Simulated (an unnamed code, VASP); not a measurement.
# NaH: VASP beside the unnamed code

Wanted: the spread between two codes on one cell, functional and k mesh. The cell is taken from a series of VASP runs on this material, whose earlier steps may have relaxed, scaled or displaced it; both programs get it as it stands.

Main program and level: unnamed code; plane waves, with VASP 6.6.1 beside it; zone-centre phonons at PBEsol.

## 1. Set-up

Symmetry: Fm-3m, No. 225, cubic system. Conventional cell: a = 4.880 Å, b = 4.880 Å, c = 4.880 Å, α = 90.00°, β = 90.00°, γ = 90.00°. Nearest to Na lie 6 H at 2.44 Å. Nearest to H lie 6 Na at 2.44 Å. Farther neighbours are not listed.

Structure file:

```
Na H
1.0
     0.00000    2.44000    2.44000
     2.44000    0.00000    2.44000
     2.44000    2.44000    0.00000
Na H
1 1
Cartesian
  0.0000 0.0000 0.0000
  2.4400 2.4400 2.4400
```

## 2. VASP: zone-centre phonons, PBEsol

Second derivatives magnify differences that forces hide, and they need a tight electronic threshold.

Lines of VASP's logs that name or quote its potential files are left out.

INCAR reads:

```
SYSTEM = NaH
PREC = Accurate
ENCUT = 400
EDIFF = 1E-08
NELM = 100
ISMEAR = 0
SIGMA = 0.02
LREAL = .FALSE.
ALGO = Normal
GGA = PS
NBANDS = 10
LORBIT = 11
LWAVE = .FALSE.
LCHARG = .FALSE.
KPAR = 4
IBRION = 8
LEPSILON = .TRUE.
```

POSCAR reads:

```
NaH
1.0
    0.0000000000      2.4400000000      2.4400000000
    2.4400000000      0.0000000000      2.4400000000
    2.4400000000      2.4400000000      0.0000000000
Na H
1 1
Direct
    0.0000000000      0.0000000000      0.0000000000
    0.5000000000      0.5000000000      0.5000000000
```

KPOINTS reads:

```
Automatic mesh
0
Gamma
14 14 14
0 0 0
```

The projector-augmented-wave data sets are Na_pv and H (PBE family, release 64).

Launch:

```bash
$ mpirun -np 4 vasp_std
```

Numbers of over 12 decimals in the logs are rounded to 6 here.

Output:

```text
[banner, memory and clock lines left out]
running    4 mpi-ranks, on    1 nodes
 distrk:  each k-point on    1 cores,    4 groups
 distr:  one band on    1 cores,    1 groups

 POSCAR found type information on POSCAR NaH
 POSCAR found :  2 types and       2 ions
|                                                                             |
|               ----> ADVICE to this user running VASP <----                  |
|                                                                             |
|     You enforced a specific xc type in the INCAR file but a different       |
|     [... a line on the potential file left out ...]
|     I HOPE YOU KNOW WHAT YOU ARE DOING!                                     |
|                                                                             |

 LDA part: xc-table for (Slater+PW92), standard interpolation
 POSCAR, INCAR and KPOINTS ok, starting setup
 FFT: planning ... GRIDC
 FFT: planning ... GRID_SOFT
 FFT: planning ... GRID
 WAVECAR not read
 entering main loop
       N       E                     dE             d eps       ncg     rms          rms(c)
DAV:   1     0.278305007806E+02    0.27831E+02   -0.41603E+03  2130   0.668E+02
DAV:   2    -0.454302965589E+01   -0.32374E+02   -0.32065E+02  2156   0.165E+02
DAV:   3    -0.544182474497E+01   -0.89880E+00   -0.89807E+00  2532   0.292E+01
DAV:   4    -0.544717252378E+01   -0.53478E-02   -0.53473E-02  2368   0.219E+00
DAV:   5    -0.544722745891E+01   -0.54935E-04   -0.54935E-04  2350   0.224E-01    0.286E+00
DAV:   6    -0.515397495055E+01    0.29325E+00   -0.31185E-01  2526   0.344E+00    0.132E+00
DAV:   7    -0.507530267451E+01    0.78672E-01   -0.27643E-01  2308   0.238E+00    0.329E-01
DAV:   8    -0.507788345444E+01   -0.25808E-02   -0.66815E-03  2268   0.103E+00    0.588E-02
DAV:   9    -0.507787085433E+01    0.12600E-04   -0.67933E-04  2604   0.335E-01    0.174E-02
DAV:  10    -0.507786299400E+01    0.78603E-05   -0.35880E-05  2296   0.436E-02    0.291E-03
DAV:  11    -0.507786400463E+01   -0.10106E-05   -0.13149E-06  2394   0.683E-03    0.226E-03
DAV:  12    -0.507786410864E+01   -0.10401E-06   -0.14807E-07  2294   0.218E-03    0.170E-04
DAV:  13    -0.507786412390E+01   -0.15260E-07   -0.66030E-09  1922   0.524E-04    0.100E-04
DAV:  14    -0.507786412795E+01   -0.40502E-08   -0.23115E-10  1168   0.113E-04
   1 F= -.50778641E+01 E0= -.50778641E+01  d E =-.705645E-18
 Linear response reoptimize wavefunctions to high precision
DAV:   1    -0.507786412868E+01   -0.73169E-09   -0.28246E-11  1280   0.407E-05
DAV:   2    -0.507786412867E+01    0.75033E-11   -0.17464E-12  1120   0.184E-05
 Linear response G [H, r] |phi>, progress :
  Direction:   1
       N       E                     dE             d eps       ncg     rms
RMM:   1    -0.188208373049E+02   -0.18821E+02   -0.23069E+02  2846   0.119E+02
RMM:   2    -0.214766890668E+02   -0.26559E+01   -0.47805E+00  4063   0.202E+01
RMM:   3    -0.215057905451E+02   -0.29101E-01   -0.12863E-01  3954   0.289E+00
RMM:   4    -0.215066860718E+02   -0.89553E-03   -0.91816E-03  4023   0.650E-01
RMM:   5    -0.215067516627E+02   -0.65591E-04   -0.11316E-03  4102   0.180E-01
RMM:   6    -0.215067584439E+02   -0.67811E-05   -0.30239E-04  4086   0.528E-02
RMM:   7    -0.215067580027E+02    0.44116E-06   -0.57976E-05  4162   0.165E-02
RMM:   8    -0.215067566842E+02    0.13185E-05   -0.12747E-05  3972   0.635E-03
RMM:   9    -0.215067568899E+02   -0.20578E-06   -0.10032E-05  3580   0.313E-03
RMM:  10    -0.215067568120E+02    0.77982E-07   -0.80949E-06  2786   0.175E-03
RMM:  11    -0.215067565501E+02    0.26189E-06   -0.55084E-06  2341   0.127E-03
RMM:  12    -0.215067566810E+02   -0.13097E-06   -0.51400E-06  1981   0.102E-03
RMM:  13    -0.215067569104E+02   -0.22937E-06   -0.20048E-05  1808   0.920E-04
RMM:  14    -0.215067566712E+02    0.23927E-06   -0.13315E-05  1675   0.862E-04
RMM:  15    -0.215067568498E+02   -0.17866E-06   -0.11497E-05  1539   0.824E-04
RMM:  16    -0.215067565967E+02    0.25310E-06   -0.76079E-06  1458   0.814E-04
RMM:  17    -0.215067567636E+02   -0.16687E-06   -0.80193E-06  1393   0.786E-04
 Linear response G [H, r] |phi>, progress :
  Direction:   2
       N       E                     dE             d eps       ncg     rms
RMM:   1    -0.192362972886E+02   -0.19236E+02   -0.24130E+02  2782   0.112E+02
RMM:   2    -0.212593098397E+02   -0.20230E+01   -0.43959E+00  4027   0.184E+01
RMM:   3    -0.212834123329E+02   -0.24102E-01   -0.12831E-01  3998   0.282E+00
RMM:   4    -0.212842620659E+02   -0.84973E-03   -0.90654E-03  4080   0.615E-01
RMM:   5    -0.212843301280E+02   -0.68062E-04   -0.11802E-03  4176   0.175E-01
RMM:   6    -0.212843325516E+02   -0.24236E-05   -0.21181E-04  4155   0.471E-02
RMM:   7    -0.212843321592E+02    0.39240E-06   -0.35993E-05  4274   0.149E-02
RMM:   8    -0.212843317524E+02    0.40683E-06   -0.57607E-06  4112   0.533E-03
[...]
RMM:   6    -0.244872568199E+02   -0.26288E-05   -0.87468E-05  3978   0.304E-02
RMM:   7    -0.244872567501E+02    0.69848E-07   -0.13408E-05  4017   0.868E-03
RMM:   8    -0.244872566240E+02    0.12607E-06   -0.22962E-06  3737   0.257E-03
RMM:   9    -0.244872565708E+02    0.53179E-07   -0.61931E-07  3422   0.111E-03
RMM:  10    -0.244872566614E+02   -0.90608E-07   -0.12167E-06  2636   0.603E-04
[...]
dielectric tensor                  component  3 :    -1.087     1.301     4.496
 Linear response to external field, progress :
  Direction:   1
       N       E                     dE             d eps       ncg     rms          rms(c)
RMM:   1    -0.182358344158E+00   -0.18236E+00   -0.34197E-01  5934   0.311E+00
RMM:   2    -0.186412044693E+00   -0.40537E-02   -0.40157E-03  9396   0.433E-01    0.530E-01
RMM:   3    -0.185306696068E+00    0.11053E-02   -0.15453E-03  9059   0.193E-01    0.320E-01
RMM:   4    -0.203390850227E+00   -0.18084E-01   -0.37681E-03  8834   0.314E-01    0.322E-02
RMM:   5    -0.205445825779E+00   -0.20550E-02   -0.84455E-05  9233   0.558E-02    0.301E-03
RMM:   6    -0.205502047214E+00   -0.56221E-04   -0.24967E-06  9016   0.830E-03    0.101E-03
RMM:   7    -0.205454904880E+00    0.47142E-04   -0.88520E-08  9037   0.204E-03    0.378E-04
RMM:   8    -0.205484528679E+00   -0.29624E-04   -0.84387E-09  9566   0.679E-04    0.933E-05
RMM:   9    -0.205480343700E+00    0.41850E-05   -0.33555E-10  8755   0.148E-04    0.229E-05
RMM:  10    -0.205479046551E+00    0.12971E-05   -0.15667E-10  5445   0.411E-05    0.225E-06
 change of polarisation eV/A/(eV/A) component  1 :     0.360    -0.101    -0.065
 dielectric tensor                  component  1 :     3.239    -0.631    -0.404
 Linear response to external field, progress :
  Direction:   2
       N       E                     dE             d eps       ncg     rms          rms(c)
RMM:   1    -0.182358411968E+00   -0.18236E+00   -0.34197E-01  5942   0.311E+00
RMM:   2    -0.186412104721E+00   -0.40537E-02   -0.40193E-03  9415   0.433E-01    0.530E-01
RMM:   3    -0.185307247789E+00    0.11049E-02   -0.15454E-03  9068   0.193E-01    0.320E-01
RMM:   4    -0.203390501932E+00   -0.18083E-01   -0.37687E-03  8854   0.314E-01    0.322E-02
RMM:   5    -0.205447484320E+00   -0.20570E-02   -0.84474E-05  9244   0.558E-02    0.301E-03
RMM:   6    -0.205502020967E+00   -0.54537E-04   -0.24897E-06  9028   0.828E-03    0.101E-03
RMM:   7    -0.205454940685E+00    0.47080E-04   -0.88518E-08  9040   0.204E-03    0.377E-04
RMM:   8    -0.205484388566E+00   -0.29448E-04   -0.83837E-09  9564   0.678E-04    0.921E-05
RMM:   9    -0.205480286813E+00    0.41018E-05   -0.38980E-10  8759   0.147E-04    0.232E-05
RMM:  10    -0.205479017629E+00    0.12692E-05   -0.55950E-11  5508   0.410E-05    0.207E-06
 change of polarisation eV/A/(eV/A) component  2 :    -0.068     0.360    -0.008
 dielectric tensor                  component  2 :    -0.425     3.239    -0.050
 Linear response to external field, progress :
  Direction:   3
       N       E                     dE             d eps       ncg     rms          rms(c)
RMM:   1    -0.182358429820E+00   -0.18236E+00   -0.34197E-01  5939   0.311E+00
RMM:   2    -0.186412121510E+00   -0.40537E-02   -0.40197E-03  9416   0.433E-01    0.530E-01
RMM:   3    -0.185307356293E+00    0.11048E-02   -0.15454E-03  9070   0.193E-01    0.320E-01
RMM:   4    -0.203390426811E+00   -0.18083E-01   -0.37689E-03  8852   0.314E-01    0.322E-02
RMM:   5    -0.205447542336E+00   -0.20571E-02   -0.84533E-05  9246   0.558E-02    0.301E-03
RMM:   6    -0.205502047217E+00   -0.54505E-04   -0.24906E-06  9025   0.829E-03    0.101E-03
RMM:   7    -0.205454927790E+00    0.47119E-04   -0.88553E-08  9047   0.204E-03    0.377E-04
RMM:   8    -0.205484397814E+00   -0.29470E-04   -0.83821E-09  9579   0.678E-04    0.922E-05
RMM:   9    -0.205480289403E+00    0.41084E-05   -0.39711E-10  8739   0.147E-04    0.232E-05
RMM:  10    -0.205479021490E+00    0.12679E-05   -0.12041E-10  5475   0.409E-05    0.207E-06
 change of polarisation eV/A/(eV/A) component  3 :    -0.014    -0.044     0.360
 dielectric tensor                  component  3 :    -0.085    -0.271     3.239
 Linear response DOF=           2
 Linear response progress:
  Degree of freedom:   1/  2
       N       E                     dE             d eps       ncg     rms          rms(c)
RMM:   1    -0.157778086206E+00   -0.15778E+00   -0.35696E-01  4981   0.570E+00
RMM:   2    -0.161623858448E+00   -0.38458E-02   -0.17444E-02  8300   0.122E+00    0.106E-02
RMM:   3    -0.161757850061E+00   -0.13399E-03   -0.46811E-04  9662   0.192E-01    0.378E-03
RMM:   4    -0.161788313147E+00   -0.30463E-04   -0.17769E-05  9633   0.384E-02    0.205E-03
RMM:   5    -0.161807898388E+00   -0.19585E-04   -0.15430E-06  9356   0.105E-02    0.579E-04
RMM:   6    -0.161809691071E+00   -0.17927E-05   -0.16057E-07  9589   0.278E-03    0.112E-04
RMM:   7    -0.161809753497E+00   -0.62426E-07   -0.29635E-08  9797   0.102E-03    0.634E-05
RMM:   8    -0.161809876241E+00   -0.12274E-06   -0.64960E-09 10032   0.305E-04    0.205E-05
RMM:   9    -0.161809910804E+00   -0.34563E-07    0.20820E-08 10487   0.121E-04    0.822E-06
RMM:  10    -0.161809933653E+00   -0.22849E-07    0.25520E-08 10526   0.474E-05    0.240E-06
RMM:  11    -0.161809963074E+00   -0.29421E-07    0.39343E-08 10116   0.270E-05    0.114E-06
RMM:  12    -0.161809960801E+00    0.22728E-08    0.31057E-08  8141   0.176E-05    0.327E-07
 first order change of Fermi-energy   0.14053E-03
 force on displaced ion       1 direction 1 :  -0.732   0.000   0.000
 Born effective charge ion    1 direction 1 :   0.974   0.000   0.000
 Linear response progress:
  Degree of freedom:   2/  2
       N       E                     dE             d eps       ncg     rms          rms(c)
RMM:   1    -0.154380924813E-01   -0.15438E-01   -0.40551E-03  9097   0.379E-01
RMM:   2    -0.155257369625E-01   -0.87644E-04   -0.96527E-05  8771   0.427E-02    0.712E-02
RMM:   3    -0.159124635482E-01   -0.38673E-03   -0.19310E-05  8911   0.236E-02    0.418E-02
RMM:   4    -0.167280550677E-01   -0.81559E-03   -0.43493E-05  8846   0.334E-02    0.250E-03
RMM:   5    -0.167345106735E-01   -0.64556E-05   -0.73935E-07  8334   0.588E-03    0.557E-04
RMM:   6    -0.167310657981E-01    0.34449E-05   -0.33816E-08  9218   0.163E-03    0.140E-04
RMM:   7    -0.167300330737E-01    0.10327E-05   -0.16716E-09  9505   0.301E-04    0.213E-05
RMM:   8    -0.167302871064E-01   -0.25403E-06   -0.12217E-10  9365   0.668E-05    0.865E-06
RMM:   9    -0.167303303091E-01   -0.43203E-07   -0.43060E-11  8827   0.148E-05    0.805E-07
RMM:  10    -0.167303332298E-01   -0.29207E-08   -0.37527E-11  9540   0.623E-06    0.250E-07
 first order change of Fermi-energy  -0.86914E-04
 force on displaced ion       2 direction 1 :  -0.779   0.000   0.000
 Born effective charge ion    2 direction 1 :  -0.973   0.000   0.000
 Born effective charges drift removed
 Linear response finished
```

From OUTCAR (step 2):

```text
ion  position               nearest neighbor table
   1  0.000  0.000  0.000-
   2  0.500  0.500  0.500-

  LATTYP: Found a face centered cubic cell.
 ALAT       =     4.8800000000

 Subroutine GETGRP returns: Found 48 space group operations
 (whereof 48 operations were pure point group operations)

The static configuration has the point symmetry O_h .

 Found    104 irreducible k-points:

   k-points           NKPTS =    104   k-points in BZ     NKDIM =    104   number of bands    NBANDS=     10

   dimension x,y,z NGX =    24 NGY =   24 NGZ =   24
   dimension x,y,z NGXF=    48 NGYF=   48 NGZF=   48

   ENCUT  =  400.0 eV  29.40 Ry    5.42 a.u.   5.63  5.63  5.63*2*pi/ulx,y,z

   NELECT =       8.0000    total number of electrons

 k-points in reciprocal lattice and weights: Automatic mesh
   0.00000000  0.00000000  0.00000000       0.000
   0.07142857  0.00000000  0.00000000       0.003
   0.14285714  0.00000000  0.00000000       0.003
   0.21428571  0.00000000  0.00000000       0.003
   0.28571429  0.00000000  0.00000000       0.003
   0.35714286  0.00000000  0.00000000       0.003
   0.42857143  0.00000000  0.00000000       0.003
   0.50000000  0.00000000  0.00000000       0.001
   0.07142857  0.07142857  0.00000000       0.002
[...]
-0.28571429  0.42857143  0.21428571       0.009
  -0.28571429  0.50000000  0.21428571       0.004

 average (electrostatic) potential at core
       1 -48.9353       2 -33.8054

  Total       -0.2996762     -0.2996762     -0.2996762     -0.0000000     -0.0000000      0.0000000
  in kB      -16.5258329    -16.5258329    -16.5258329     -0.0000000     -0.0000000      0.0000000
  external PRESSURE =     -16.5258329 kB  Pullay stress =       0.0000000 kB

  energy-cutoff  :      400.00
  volume of cell :       29.05
      direct lattice vectors                 reciprocal lattice vectors
     0.000000000  2.440000000  2.440000000    -0.204918033  0.204918033  0.204918033
     2.440000000  0.000000000  2.440000000     0.204918033 -0.204918033  0.204918033
     2.440000000  2.440000000  0.000000000     0.204918033  0.204918033 -0.204918033

 POSITION                                       TOTAL-FORCE (eV/Angst)
 -----------------------------------------------------------------------------------
      0.00000      0.00000      0.00000        -0.000000      0.000000      0.000000
      2.44000      2.44000      2.44000         0.000000      0.000000      0.000000
 -----------------------------------------------------------------------------------
    total drift:                                0.000000     -0.000000     -0.000000

 MACROSCOPIC STATIC DIELECTRIC TENSOR (including local field effects in DFT)
 ------------------------------------------------------
           3.239209     0.000000    -0.000000
           0.000000     3.239209     0.000000
          -0.000000    -0.000000     3.239209
 ------------------------------------------------------

 PIEZOELECTRIC TENSOR (including local field effects)  for field in x, y, z        (C/m^2)
          XX          YY          ZZ          XY          YZ          ZX
  --------------------------------------------------------------------------------
  x     0.00000     0.00000     0.00000     0.00000     0.00000     0.00000
  y     0.00000     0.00000     0.00000     0.00000     0.00000     0.00000
  z     0.00000     0.00000     0.00000     0.00000     0.00000     0.00000

 BORN EFFECTIVE CHARGES (including local field effects) (in |e|, cummulative output)
 ---------------------------------------------------------------------------------
 ion    1
    1     0.97360     0.00000     0.00000
    2     0.00000     0.97360    -0.00000
    3     0.00000     0.00000     0.97360
 ion    2
    1    -0.97360    -0.00000    -0.00000
    2     0.00000    -0.97360     0.00000
    3    -0.00000    -0.00000    -0.97360

 Eigenvectors and eigenvalues of the dynamical matrix
 ----------------------------------------------------

   1 f  =   14.078855 THz    88.460052 2PiTHz  469.620037 cm-1    58.225438 meV
             X         Y         Z           dx          dy          dz
      0.000000  0.000000  0.000000     0.000000    0.198228    0.000000
      2.440000  2.440000  2.440000     0.000000   -0.980156    0.000000

   2 f  =   14.078855 THz    88.460052 2PiTHz  469.620037 cm-1    58.225438 meV
             X         Y         Z           dx          dy          dz
      0.000000  0.000000  0.000000    -0.198228    0.000000    0.000000
      2.440000  2.440000  2.440000     0.980156    0.000000    0.000000

   3 f  =   14.078855 THz    88.460052 2PiTHz  469.620037 cm-1    58.225438 meV
             X         Y         Z           dx          dy          dz
      0.000000  0.000000  0.000000     0.000000    0.000000   -0.198228
      2.440000  2.440000  2.440000     0.000000    0.000000    0.980156

   4 f/i=    0.085357 THz     0.536311 2PiTHz    2.847187 cm-1     0.353006 meV
             X         Y         Z           dx          dy          dz
      0.000000  0.000000  0.000000     0.000000   -0.980156    0.000000
      2.440000  2.440000  2.440000     0.000000   -0.198228    0.000000

   5 f/i=    0.085357 THz     0.536311 2PiTHz    2.847187 cm-1     0.353006 meV
             X         Y         Z           dx          dy          dz
      0.000000  0.000000  0.000000     0.980156    0.000000    0.000000
      2.440000  2.440000  2.440000     0.198228    0.000000    0.000000

   6 f/i=    0.085357 THz     0.536311 2PiTHz    2.847187 cm-1     0.353006 meV
             X         Y         Z           dx          dy          dz
      0.000000  0.000000  0.000000     0.000000    0.000000    0.980156
      2.440000  2.440000  2.440000     0.000000    0.000000    0.198228

 MACROSCOPIC STATIC DIELECTRIC TENSOR IONIC CONTRIBUTION
 ------------------------------------------------------
           7.809707     0.000000     0.000000
           0.000000     7.809707    -0.000000
           0.000000    -0.000000     7.809707
 ------------------------------------------------------

 ELASTIC MODULI CONTR FROM IONIC RELAXATION (kBar)
 Direction    XX          YY          ZZ          XY          YZ          ZX
 --------------------------------------------------------------------------------
 XX           0.0000      0.0000      0.0000      0.0000      0.0000      0.0000
 YY           0.0000      0.0000      0.0000      0.0000      0.0000      0.0000
 ZZ           0.0000      0.0000      0.0000      0.0000      0.0000      0.0000
 XY           0.0000      0.0000      0.0000      0.0000      0.0000      0.0000
 YZ           0.0000      0.0000      0.0000      0.0000      0.0000      0.0000
 ZX           0.0000      0.0000      0.0000      0.0000      0.0000      0.0000
 --------------------------------------------------------------------------------

 PIEZOELECTRIC TENSOR IONIC CONTR  for field in x, y, z        (C/m^2)
          XX          YY          ZZ          XY          YZ          ZX
  --------------------------------------------------------------------------------
  x     0.00000     0.00000     0.00000     0.00000     0.00000     0.00000
  y     0.00000     0.00000     0.00000     0.00000     0.00000     0.00000
  z     0.00000     0.00000     0.00000     0.00000     0.00000     0.00000
```

Energies printed during the response cycles are not total energies of the cell.

(Continued in part 2 of 2.)

[Lines on the potential files, build, host, timing and source positions are cut from VASP's logs without a mark.]

[Logs are printed without paths, hosts, clocks, repeated set-up lines and the standing remarks that a program may print on its own settings, such as how far it seeks lower states.]

[Hosts, paths, dates, database ids (printed as entryN), source tags and the programs' standing remarks are cut or masked in the printed files.]
